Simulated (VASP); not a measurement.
# Si (P6_3/mmc) in VASP: further runs

Runs on Si. Level: PBE. Tasks: single point.

All numbers are computed with VASP 6.6.1; they aren't measurements. Logs are shortened: lines on timing, memory, paths and dates and some standing lists are left out, and cuts for length are marked.

## Step 1: The cell of the first run

The structure is hexagonal, space group P6_3/mmc (No. 194). Conventional cell: a = 2.660 Å, b = 2.660 Å, c = 4.227 Å, α = 90.00°, β = 90.00°, γ = 120.00°. Within 3.4 Å of Si (site symmetry -6m2) lie 12 Si at 2.61 to 2.66 Å.

This isn't the form of Si at room conditions, which is diamond.

## Step 2: Single point, PBE (strained)

Contents of INCAR:

```
PREC     = Accurate       # precision mode
ENCUT    = 500            # plane-wave cutoff, eV
EDIFF    = 1E-6           # SCF threshold, eV
ISMEAR   = 0              # smearing method
SIGMA    = 0.1            # smearing width, eV
LREAL    = F              # projectors in reciprocal space
LASPH    = T              # aspherical terms in the spheres
NELM     = 120            # most SCF steps
ALGO     = Normal         # electronic algorithm
ISIF     = 2              # what is computed and relaxed
LWAVE    = F              # write WAVECAR
LCHARG   = F              # write CHGCAR
GGA      = PE             # functional
NBANDS   = 11             # bands
GGA_COMPAT= F
```

Contents of KPOINTS:

```
Automatic mesh
0
Gamma
  18 18 10
```

Contents of POSCAR:

```
Si
1.0
    2.6603796333      0.0000000000      0.0000000000
   -1.3301898166      2.3039563461      0.0000000000
    0.0000000000      0.0000000000      4.2271058887
Si
2
Direct
    0.3333333300      0.6666666700      0.2500000000
    0.6666666700      0.3333333300      0.7500000000
```

Potentials or basis: VASP PAW PBE potentials, release 64 (Si).

Run with:

```sh
$ cat potpaw_PBE.64/Si/POTCAR > POTCAR
$ mpirun -np 1 vasp_std > vasp.out
```

OUTCAR:

```text
PREC = Accurate
   ENCUT = 500
   EDIFF = 1E-6
   ISMEAR = 0
   LREAL = F
   LASPH = T
   NELM = 120
   ISIF = 2
   GGA = PE

 ion  position               nearest neighbor table
   1  0.333  0.667  0.250-   2 2.61   2 2.61   2 2.61   2 2.61   2 2.61   2 2.61
   2  0.667  0.333  0.750-   1 2.61   1 2.61   1 2.61   1 2.61   1 2.61   1 2.61

  LATTYP: Found a hexagonal cell.
 ALAT       =     2.6603796333
 C/A-ratio  =     1.5889107839

  Lattice vectors:

 A1 = (   2.6603796333,   0.0000000000,   0.0000000000)
 A2 = (  -1.3301898166,   2.3039563461,   0.0000000000)
 A3 = (   0.0000000000,   0.0000000000,   4.2271058887)

Analysis of symmetry for initial positions (statically):
=====================================================================
 Subroutine PRICEL returns:
 Original cell was already a primitive cell.

 Routine SETGRP: Setting up the symmetry group for a
 hexagonal supercell.

 Subroutine GETGRP returns: Found 24 space group operations
 (whereof 12 operations were pure point group operations)
 out of a pool of 24 trial point group operations.

The static configuration has the point symmetry D_3d.
 The point group associated with its full space group is D_6h.

Analysis of symmetry for dynamics (positions and initial velocities):
=====================================================================
 Subroutine PRICEL returns:
 Original cell was already a primitive cell.

 Routine SETGRP: Setting up the symmetry group for a
 hexagonal supercell.

 Subroutine GETGRP returns: Found 24 space group operations
 (whereof 12 operations were pure point group operations)
 out of a pool of 24 trial point group operations.

The dynamic configuration has the point symmetry D_3d.
 The point group associated with its full space group is D_6h.

 Subroutine INISYM returns: Found 24 space group operations
 (whereof 12 operations are pure point group operations),
 and found     1 'primitive' translations

----------------------------------------------------------------------------------------

                                     Primitive cell

  volume of cell :      25.9096

  direct lattice vectors                    reciprocal lattice vectors
     2.660379633  0.000000000  0.000000000     0.375886203  0.217018001  0.000000000
    -1.330189817  2.303956346  0.000000000     0.000000000  0.434036001  0.000000000
     0.000000000  0.000000000  4.227105889     0.000000000  0.000000000  0.236568476

  length of vectors
     2.660379633  2.660379633  4.227105889     0.434036001  0.434036001  0.236568476

  position of ions in fractional coordinates (direct lattice)
     0.333333330  0.666666670  0.250000000
     0.666666670  0.333333330  0.750000000

  ion indices of the primitive-cell ions
   primitive index   ion index
                 1           1
                 2           2

----------------------------------------------------------------------------------------

 KPOINTS: Automatic mesh

Automatic generation of k-mesh.
 Grid dimensions read from file:
 generate k-points for:   18   18   10

 Generating k-lattice:

  Cartesian coordinates                     Fractional coordinates (reciprocal lattice)
     0.020882567  0.012056556  0.000000000     0.055555556  0.000000000  0.000000000
     0.000000000  0.024113111  0.000000000     0.000000000  0.055555556  0.000000000
     0.000000000  0.000000000  0.023656848     0.000000000  0.000000000  0.100000000

  Length of vectors
     0.024113111  0.024113111  0.023656848

  Shift w.r.t. Gamma in fractional coordinates (k-lattice)
     0.000000000  0.000000000  0.000000000

 Subroutine IBZKPT returns following result:
 ===========================================

 Found    222 irreducible k-points:

 Following reciprocal coordinates:
            Coordinates               Weight
  0.000000  0.000000  0.000000      1.000000
  0.055556  0.000000  0.000000      6.000000
  0.111111  0.000000  0.000000      6.000000
  0.166667  0.000000  0.000000      6.000000
  0.222222  0.000000  0.000000      6.000000
  0.277778  0.000000  0.000000      6.000000
[... 16 lines left out ...]
  0.333333  0.111111  0.000000     12.000000
  0.388889  0.111111  0.000000     12.000000
 [... further k-points ...]
   k-points           NKPTS =    222   k-points in BZ     NKDIM =    222   number of bands    NBANDS=     11
   number of dos      NEDOS =    301   number of ions     NIONS =      2
   total plane-waves  NPLWV =  12800
   dimension x,y,z NGX =    20 NGY =   20 NGZ =   32
   dimension x,y,z NGXF=    40 NGYF=   40 NGZF=   64
   ions per type =               2
   NGX,Y,Z   is equivalent  to a cutoff of  12.50, 12.50, 12.59 a.u.
   NGXF,Y,Z  is equivalent  to a cutoff of  25.00, 25.00, 25.17 a.u.
 SYSTEM =  unknown system
   PREC   = accura    normal or accurate (medium, high low for compatibility)
   ISTART =      0    job   : 0-new  1-cont  2-samecut
   ICHARG =      2    charge: 1-file 2-atom 10-const
   ISPIN  =      1    spin polarized calculation?
   LNONCOLLINEAR =      F non collinear calculations
   LSORBIT =      F    spin-orbit coupling
   LASPH  =      T    aspherical Exc in radial PAW
   ENCUT  =  500.0 eV  36.75 Ry    6.06 a.u.   4.85  4.85  7.71*2*pi/ulx,y,z
   NELM   =    120;   NELMIN=  2; NELMDL= -5     # of ELM steps
   EDIFF  = 0.1E-05   stopping-criterion for ELM
   LREAL  =      F    real-space projection
   EDIFFG = 0.1E-04   stopping-criterion for IOM
   NSW    =      0    number of steps for IOM
   IBRION =     -1    ionic relax: 0-MD 1-quasi-New 2-CG
   NFREE  =      0    steps in history (QN), initial steepest desc. (CG)
   ISIF   =      2    stress and relaxation
   ISYM   =      2    0-nonsym 1-usesym 2-fastsym
   POTIM  = 0.5000    time-step for ionic-motion
   TEBEG  =    0.0;   TEEND  =   0.0 temperature during run
   PSTRESS=    0.0 pullay stress
   NELECT =       8.0000    total number of electrons
   NUPDOWN=      -1.0000    fix difference up-down
   EMIN   =  10.00;   EMAX   =-10.00  energy-range for DOS
   EFERMI =   0.00;   METHOD = LEGACY
   ISMEAR =     0;   SIGMA  =   0.10  broadening in eV -4-tet -1-fermi 0-gaus
   EFERMI_NEDOS =   21; number of points for ismear=-14 and -15
   IALGO  =     38    algorithm
   IMIX   =      4    mixing-type and parameters
     AMIX     =   0.40;   BMIX     =  1.00
     AMIX_MAG =   1.60;   BMIX_MAG =  1.00
  volume/ion in A,a.u.               =      12.95        87.42
  Fermi-wavevector in a.u.,A,eV,Ry     =   1.106499  2.090981 16.658168  1.224341
  Thomas-Fermi vector in A             =   2.243001
   LORBIT       =      0    0 simple, 1 ext, 2 COOP (PROOUT), +10 PAW based schemes
   GGA     = PE    functional components
   LHFCALC =     F    Hartree Fock is set to
   AEXX    =    0.0000 exact exchange contribution
   IVDW    =     0    specifies the selected vdW correction
   LEPSILON=     F    determine dielectric tensor
   LRPA    =     F    only Hartree local field effects (RPA)
 non-spin polarized calculation
 Gauss-broadening in eV      SIGMA  =   0.10
  energy-cutoff  :      500.00
  volume of cell :       25.91
 maximum number of plane-waves:       687
 NGX is ok and might be reduce to    20
   NGX =  9   NGY =  9   NGZ = 15

 number of electron       8.0000000 magnetization

 Free energy of the ion-electron system (eV)
  ---------------------------------------------------
  ext. energy  EPLUGINS =         0.00000000
  ---------------------------------------------------
  free energy    TOTEN  =        -9.73008828 eV

  energy without entropy =       -9.72556078  energy(sigma->0) =       -9.72782453

 E-fermi :  11.7067     XC(G=0): -11.6478

 val. band max:       11.6978146227   @ k =   0.2778   0.1111   0.3000
 cond. band min:      11.7123031290   @ k =   0.2778   0.0556   0.3000
 fundamental gap:      0.0144885062
 Fermi energy:        11.7067330132

 k-point     1 :       0.0000    0.0000    0.0000
  band No.  band energies     occupation
      1      -3.8252      2.00000
      2       4.1549      2.00000
      3       4.1686      2.00000
      4      20.1754      0.00000
      5      20.1754      0.00000
      6      21.5366      0.00000
      7      21.5366      0.00000
      8      23.9684      0.00000
      9      24.7859      0.00000
     10      25.1809      0.00000
     11      26.5684      0.00000

 k-point     2 :       0.0556    0.0000    0.0000
  band No.  band energies     occupation
      1      -3.7407      2.00000
      2       4.2339      2.00000
      3       4.2517      2.00000
      4      18.8333      0.00000
      5      19.4457      0.00000
      6      21.3801      0.00000
      7      22.3840      0.00000
      8      24.6218      0.00000
      9      24.8087      0.00000
     10      25.0902      0.00000
     11      25.7337      0.00000

 k-point     3 :       0.1111    0.0000    0.0000
  band No.  band energies     occupation
      1      -3.4875      2.00000
      2       4.4711      2.00000
      3       4.5003      2.00000
      4      16.6299      0.00000
      5      18.4205      0.00000
      6      20.6516      0.00000
      7      23.3163      0.00000
      8      23.4762      0.00000
      9      23.6004      0.00000
     10      25.0177      0.00000
     11      25.5817      0.00000

 k-point     4 :       0.1667    0.0000    0.0000
  band No.  band energies     occupation
      1      -3.0661      2.00000
      2       4.8659      2.00000
      3       4.9128      2.00000
      4      14.3550      0.00000
      5      17.4896      0.00000
      6      19.8045      0.00000
      7      21.3434      0.00000
      8      21.5612      0.00000
      9      23.5755      0.00000
     10      25.3752      0.00000
     11      25.8531      0.00000
[... 239 lines left out ...]
 k-point    22 :       0.2778    0.1111    0.0000
  band No.  band energies     occupation
      1      -0.5590      2.00000
      2       7.2169      2.00000
      3       7.2437      2.00000
      4       8.4062      2.00000
      5      12.5255      0.00000
      6      15.7808      0.00000
      7      15.8595      0.00000
      8      19.6868      0.00000
      9      20.5625      0.00000
     10      21.1411      0.00000
     11      27.6175      0.00000

 k-point    23 :       0.3333    0.1111    0.0000
  band No.  band energies     occupation
      1       0.5146      2.00000
      2       6.3705      2.00000
      3       8.2139      2.00000
      4       8.4834      2.00000
      5      12.1178      0.00000
      6      14.0667      0.00000
      7      14.1663      0.00000
      8      19.3407      0.00000
      9      20.1201      0.00000
     10      20.7861      0.00000
     11      27.5015      0.00000

 k-point    24 :       0.3889    0.1111    0.0000
  band No.  band energies     occupation
      1       1.7363      2.00000
      2       4.7273      2.00000
      3       9.3054      2.00000
      4       9.6167      2.00000
      5      11.7824      0.28429
      6      12.5356      0.00000
      7      12.6906      0.00000
      8      19.1319      0.00000
      9      19.8599      0.00000
     10      20.5705      0.00000
     11      27.3910      0.00000

 [... further k-points ...]
[... 5 lines left out ...]
  --------------------------------------------------------------------------------------
  -------------------------------------------------------------------------------------
  Total        1.6175688      1.6175688      2.4310500      0.0000000      0.0000000      0.0000000
  in kB      100.0258717    100.0258717    150.3292456      0.0000000      0.0000000      0.0000000
  external PRESSURE =     116.7936630 kB  Pullay stress =       0.0000000 kB

 VOLUME and BASIS-vectors are now :
 -----------------------------------------------------------------------------
  energy-cutoff  :      500.00
  volume of cell :       25.91
      direct lattice vectors                 reciprocal lattice vectors
     2.660379633  0.000000000  0.000000000     0.375886203  0.217018001  0.000000000
    -1.330189817  2.303956346  0.000000000     0.000000000  0.434036001  0.000000000
     0.000000000  0.000000000  4.227105889     0.000000000  0.000000000  0.236568476

 POSITION                                       TOTAL-FORCE (eV/Angst)
 -----------------------------------------------------------------------------------
     -0.00000      1.53597      1.05678         0.000000     -0.000000      0.000000
      1.33019      0.76799      3.17033        -0.000000      0.000000      0.000000
 -----------------------------------------------------------------------------------
    total drift:                               -0.000000      0.000000     -0.000000

  FREE ENERGIE OF THE ION-ELECTRON SYSTEM (eV)
  ---------------------------------------------------
  free  energy   TOTEN  =        -9.7300882823 eV

  energy  without entropy=       -9.7255607781  energy(sigma->0) =       -9.72782453
```

Run time: 14 s. Hardware: 1 thread of Intel Xeon 6975P-C (Granite Rapids), shared host; peak memory 0.16 GiB.

Results:

```yaml
Free_energy: -9.7301 eV
Pressure: 11.7 GPa
Band_gap_on_the_k_mesh: zero (bands 4 and 5 overlap by 12.81 eV)
```

Caveat: the cell differs from its parent crystal (strained); the cell stands under pressure.

## Step 3: Single point, PBE

Contents of INCAR:

```
SYSTEM = Si
PREC = Accurate ; ENCUT = 500
EDIFF = 1E-6 ; ISMEAR = 0
SIGMA = 0.1 ; LREAL = .FALSE.
LASPH = .TRUE. ; NELM = 120
ALGO = Normal ; ISIF = 2
LWAVE = .FALSE. ; LCHARG = .FALSE.
GGA = PE ; NBANDS = 11
GGA_COMPAT = .FALSE.
```

Contents of KPOINTS:

```
regular mesh
0
G
  18 18 10
  0 0 0
```

POSCAR is that of step 2.

Potentials or basis: VASP PAW PBE potentials, release 64 (Si).

Run with:

```sh
$ cat potpaw_PBE.64/Si/POTCAR > POTCAR
$ mpirun -np 1 vasp_std > vasp.out
```

Run time: 14 s. Hardware: 1 thread of Intel Xeon 6975P-C (Granite Rapids), shared host; peak memory 0.16 GiB.

It converged, with:

| Property | Result |
| --- | --- |
| Free energy | -9.7301 eV |
| Pressure | 11.7 GPa |
| Band gap on the k mesh | zero (bands 4 and 5 overlap by 12.81 eV) |

Stress tensor (GPa, compression positive):
```
10.00  0.00  0.00
 0.00 10.00  0.00
 0.00  0.00 15.03
```

Levels at points of the mesh, in eV from the Fermi level:
```
           k point  band 2  band 3  band 4  band 5  band 6  band 7
(0.00, 0.00, 0.00)   -7.55   -7.54    8.47    8.47    9.83    9.83
(0.50, 0.00, 0.00)   -8.49   -1.88   -1.21   -0.69   -0.28    3.16
(0.00, 0.00, 0.50)  -13.50    1.97    1.97   10.11   10.11   10.11
(0.50, 0.00, 0.50)   -7.19   -6.46   -6.46    4.92    4.92    6.55
```

Caveat: the cell stands under pressure.
